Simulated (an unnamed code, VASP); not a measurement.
# Cross-check of ZrS3 between VASP and the unnamed code

One calculation is typed for both programs; each brings its own data sets. How far apart do they land? The cell is taken from a series of runs on this material, whose earlier steps may have relaxed, scaled, displaced or heated it; both programs get it as it stands.

Program: the unnamed code. Level of theory: plane waves, with VASP 6.6.1 beside it; PBE0. Results are calculated unless marked as measured.

## (1) The starting structure

The cell holds 8 atoms: 6 S and 2 Zr. Its edges and angles: a = 5.109 Å, b = 3.612 Å, c = 35.000 Å, α = 90.0°, β = 90.0°, γ = 90.0°. It derives from ZrS3. Vacuum lies along c.

Coordinates:

```xyz
8
Lattice="5.1089 0.0000 0.0000 0.0000 3.6117 0.0000 0.0000 0.0000 35.0000" Properties=species:S:1:pos:R:3
S     4.4943    2.7088   14.5526
S     2.4086    2.7088   14.5532
S     0.8973    0.9029   17.0082
S     3.4518    2.7088   17.9918
S     1.9405    0.9029   20.4468
S     4.9636    0.9029   20.4474
Zr    3.4518    0.9029   16.1209
Zr    0.8973    2.7088   18.8791
```

## (2) VASP: single point, PBE0

A single point takes one fixed geometry, so differences don't come from the geometry; what else differs is listed under the comparison.

Lines of VASP's logs that name or quote its potential files are left out.

The run reads the wave functions of an earlier VASP run, which isn't shown here.

Input file INCAR:

```
SYSTEM = ZrS3
PREC = Accurate
ENCUT = 400
EDIFF = 1E-06
NELM = 100
ISMEAR = 0
SIGMA = 0.01
LREAL = .FALSE.
ALGO = Normal
LHFCALC = .TRUE.
AEXX = 0.25
GGA = PE
LASPH = .TRUE.
NBANDS = 38
PRECFOCK = Fast
LORBIT = 11
LWAVE = .FALSE.
LCHARG = .FALSE.
ISIF = 2
LDIPOL = .TRUE.
IDIPOL = 3
DIPOL = 0.5 0.5 0.5
LVHAR = .TRUE.
```

Input file POSCAR:

```
ZrS3
1.0
    5.1089150974      0.0000000000      0.0000000000
    0.0000000000      3.6117255699      0.0000000000
    0.0000000000      0.0000000000     35.0000000000
S Zr
6 2
Direct
    0.8797050405      0.7500000000      0.4157872515
    0.4714491674      0.7500000000      0.4158064238
    0.1756295670      0.2500000000      0.4859499107
    0.6756412430      0.7500000000      0.5140500893
    0.3798216426      0.2500000000      0.5841935762
    0.9715657695      0.2500000000      0.5842127485
    0.6756376397      0.2500000000      0.4605983688
    0.1756331703      0.7500000000      0.5394016312
```

Input file KPOINTS:

```
Automatic mesh
0
Gamma
2 4 1
0 0 0
```

PAW data sets: S and Zr_sv (PBE family, release 64).

Run with:

```bash
> export OMP_NUM_THREADS=4
> mpirun -np 1 vasp_std
```

Numbers of over 12 decimals in the logs are rounded to 6 here.

The log of the run:

```text
[banner, memory and clock lines left out]
running    1 mpi-ranks, on    1 nodes
 distrk:  each k-point on    1 cores,    1 groups
 distr:  one band on    1 cores,    1 groups
 Offloading initialized ...    1 GPUs detected
 POSCAR found type information on POSCAR S Zr
 POSCAR found :  2 types and       8 ions
 LDA part: xc-table for (Slater+PW92), standard interpolation
 found WAVECAR, reading the header
 POSCAR, INCAR and KPOINTS ok, starting setup
 FFT: planning ... GRIDC
 FFT: planning ... GRID_SOFT
 FFT: planning ... GRID
 reading WAVECAR
 the WAVECAR file was read successfully
 initial charge from wavefunction
 entering main loop
       N       E                     dE             d eps       ncg     rms          rms(c)
DAV:   1    -0.670207739851E+02   -0.67021E+02   -0.15667E+00   576   0.605E+00    0.369E+00
DAV:   2    -0.670068194157E+02    0.13955E-01   -0.12772E-01   516   0.204E+00    0.250E+00
DAV:   3    -0.669900236863E+02    0.16796E-01   -0.59045E-02   550   0.128E+00    0.139E+00
DAV:   4    -0.669931184987E+02   -0.30948E-02   -0.14312E-02   644   0.451E-01    0.796E-01
DAV:   5    -0.669924051278E+02    0.71337E-03   -0.15462E-03   552   0.208E-01    0.411E-01
DAV:   6    -0.669922299643E+02    0.17516E-03   -0.11678E-03   586   0.159E-01    0.198E-01
DAV:   7    -0.669923004629E+02   -0.70499E-04   -0.19217E-04   608   0.560E-02    0.109E-01
DAV:   8    -0.669922981658E+02    0.22971E-05   -0.20235E-05   558   0.274E-02    0.655E-02
DAV:   9    -0.669923092075E+02   -0.11042E-04   -0.18959E-05   480   0.201E-02    0.369E-02
DAV:  10    -0.669923225913E+02   -0.13384E-04   -0.42032E-06   486   0.989E-03    0.197E-02
DAV:  11    -0.669923322003E+02   -0.96090E-05   -0.10033E-06   374   0.599E-03    0.112E-02
DAV:  12    -0.669923397611E+02   -0.75607E-05   -0.82182E-07   358   0.437E-03    0.672E-03
DAV:  13    -0.669923454348E+02   -0.56737E-05   -0.39843E-07   346   0.251E-03    0.446E-03
DAV:  14    -0.669923498255E+02   -0.43907E-05   -0.28658E-07   352   0.197E-03    0.320E-03
DAV:  15    -0.669923532446E+02   -0.34191E-05   -0.22924E-07   302   0.168E-03    0.251E-03
DAV:  16    -0.669923557880E+02   -0.25434E-05   -0.18839E-07   294   0.141E-03    0.212E-03
DAV:  17    -0.669923578876E+02   -0.20996E-05   -0.14121E-07   296   0.121E-03    0.189E-03
DAV:  18    -0.669923594868E+02   -0.15992E-05   -0.12207E-07   292   0.106E-03    0.174E-03
DAV:  19    -0.669923606716E+02   -0.11848E-05   -0.98364E-08   296   0.934E-04    0.162E-03
DAV:  20    -0.669923616166E+02   -0.94503E-06   -0.85339E-08   272   0.844E-04
   1 F= -.66992362E+02 E0= -.66992362E+02  d E =-.370898-176
```

Hardware: 1 × NVIDIA H100 80GB HBM3 (shared with other runs) with 1 MPI rank × 4 threads of AMD EPYC 7R13 (Zen 3), shared host.

Parts of OUTCAR (step 2):

```text
ion  position               nearest neighbor table
   1  0.880  0.750  0.416-   2 2.09   7 2.61   7 2.61
   2  0.471  0.750  0.416-   1 2.09   7 2.61   7 2.61
   3  0.176  0.250  0.486-   8 2.60   8 2.60   7 2.70   7 2.70
   4  0.676  0.750  0.514-   7 2.60   7 2.60   8 2.70   8 2.70
   5  0.380  0.250  0.584-   6 2.09   8 2.61   8 2.61
   6  0.972  0.250  0.584-   5 2.09   8 2.61   8 2.61
   7  0.676  0.250  0.461-   4 2.60   4 2.60   2 2.61   2 2.61   1 2.61   1 2.61   3 2.70   3 2.70

  LATTYP: Found a simple orthorhombic cell.
 ALAT       =     3.6117255699
 B/A-ratio  =     1.4145357942
 C/A-ratio  =     9.6906587510

 Subroutine GETGRP returns: Found  4 space group operations
 (whereof  1 operations were pure point group operations)

The static configuration has the point symmetry C_1 .
 The point group associated with its full space group is C_2h.

 Found      6 irreducible k-points:

   k-points           NKPTS =      6   k-points in BZ     NKDIM =      8   number of bands    NBANDS=     38

   dimension x,y,z NGX =    36 NGY =   24 NGZ =  240
   dimension x,y,z NGXF=    72 NGYF=   48 NGZF=  480

   ENCUT  =  400.0 eV  29.40 Ry    5.42 a.u.   8.33  5.89 57.08*2*pi/ulx,y,z

   NELECT =      60.0000    total number of electrons

 k-points in reciprocal lattice and weights: Automatic mesh
   0.00000000  0.00000000  0.00000000       0.125
   0.50000000  0.00000000  0.00000000       0.125
   0.00000000  0.25000000  0.00000000       0.250
   0.50000000  0.25000000  0.00000000       0.250
   0.00000000  0.50000000  0.00000000       0.125
   0.50000000  0.50000000  0.00000000       0.125

  exchange ACFDT corr.  =         0.00000000  see jH, gK, PRB 81, 115126

 dipolmoment           0.000000      0.000000     -0.000000 electrons x Angstroem

 average (electrostatic) potential at core
       1 -90.4018       2 -90.4021       3 -89.5200       4 -89.5200       5 -90.4021
       6 -90.4018       7 -81.6560       8 -81.6560

 E-fermi :  -3.9521

 k-point     1 :       0.0000    0.0000    0.0000
  band No.  band energies     occupation
    ...
     26      -4.5058      2.00000
     27      -4.4913      2.00000
     28      -4.3828      2.00000
     29      -4.1913      2.00000
     30      -4.1518      2.00000
     31      -1.3508      0.00000
     32      -0.7417      0.00000
     33       1.0848      0.00000
     34       1.1808      0.00000
     35       1.5896      0.00000
    ...

 k-point     2 :       0.5000    0.0000    0.0000
  band No.  band energies     occupation
    ...
     26      -5.8355      2.00000
     27      -4.7400      2.00000
     28      -4.7397      2.00000
     29      -4.2640      2.00000
     30      -4.2636      2.00000
     31      -0.8808      0.00000
     32      -0.8804      0.00000
     33      -0.6180      0.00000
     34      -0.6179      0.00000
     35       0.6571      0.00000
    ...

 k-point     3 :       0.0000    0.2500    0.0000
  band No.  band energies     occupation
    ...
     26      -5.3505      2.00000
     27      -5.2566      2.00000
     28      -5.0936      2.00000
     29      -4.7522      2.00000
     30      -4.7261      2.00000
     31       0.0019      0.00000
     32       0.3941      0.00000
     33       1.2528      0.00000
     34       1.4058      0.00000
     35       1.4603      0.00000
    ...

  Total       -0.0258095      0.9643214     -0.6459777      0.0000000      0.0000000      0.0006100
  in kB       -0.0640293      2.3923291     -1.6025685      0.0000000      0.0000000      0.0015134
  external PRESSURE =       0.2419104 kB  Pullay stress =       0.0000000 kB

  energy-cutoff  :      400.00
  volume of cell :      645.82
      direct lattice vectors                 reciprocal lattice vectors
     5.108915097  0.000000000  0.000000000     0.195736273  0.000000000  0.000000000
     0.000000000  3.611725570  0.000000000     0.000000000  0.276875964  0.000000000
     0.000000000  0.000000000 35.000000000     0.000000000  0.000000000  0.028571429

 POSITION                                       TOTAL-FORCE (eV/Angst)
 -----------------------------------------------------------------------------------
      4.49434      2.70879     14.55255        -1.089561      0.000000      0.107332
      2.40859      2.70879     14.55322         1.089771     -0.000000      0.105999
      0.89728      0.90293     17.00825         0.000050     -0.000000      0.001540
      3.45179      2.70879     17.99175        -0.000050     -0.000000     -0.001540
      1.94048      0.90293     20.44678        -1.089771     -0.000000     -0.105999
      4.96365      0.90293     20.44745         1.089561     -0.000000     -0.107332
      3.45178      0.90293     16.12094        -0.000157     -0.000000     -0.300429
      0.89729      2.70879     18.87906         0.000157     -0.000000      0.300429
 -----------------------------------------------------------------------------------
    total drift:                               -0.000020     -0.000000      0.000003

  FREE ENERGIE OF THE ION-ELECTRON SYSTEM (eV)
  ---------------------------------------------------
  free  energy   TOTEN  =       -66.9923616166 eV

  energy  without entropy=      -66.9923616166  energy(sigma->0) =      -66.99236162

 vacuum level on the upper side and lower side of the slab         2.865         2.865

 total charge
# of ion       s       p       d       tot
------------------------------------------
    1        1.360   2.341   0.000   3.701
    2        1.360   2.341   0.000   3.701
    3        1.317   2.477   0.000   3.794
    4        1.317   2.477   0.000   3.794
    5        1.360   2.341   0.000   3.701
    6        1.360   2.341   0.000   3.701
    7        2.149   6.015   1.424   9.589
    8        2.149   6.015   1.424   9.589
--------------------------------------------------
tot         12.372  26.348   2.849  41.569

[... 3 further parts left out ...]
```

The gap is read on the k-mesh alone, so it is an upper bound where the band edges lie off the mesh. The k-mesh is coarse for unscreened exact exchange, which converges slowly with it.

[end of part 1 of 2]

[Lines on the potential files, build, host, timing and source positions are cut from VASP's logs without a mark.]

[Logs are printed without paths, hosts, clocks, repeated set-up lines and the standing remarks that a program may print on its own settings, such as how far it seeks lower states.]

[Hosts, paths, dates, database ids (printed as entryN), source tags and the programs' standing remarks are cut or masked in the printed files.]

[VASP runs that did not converge can be left out without a line of their own.]
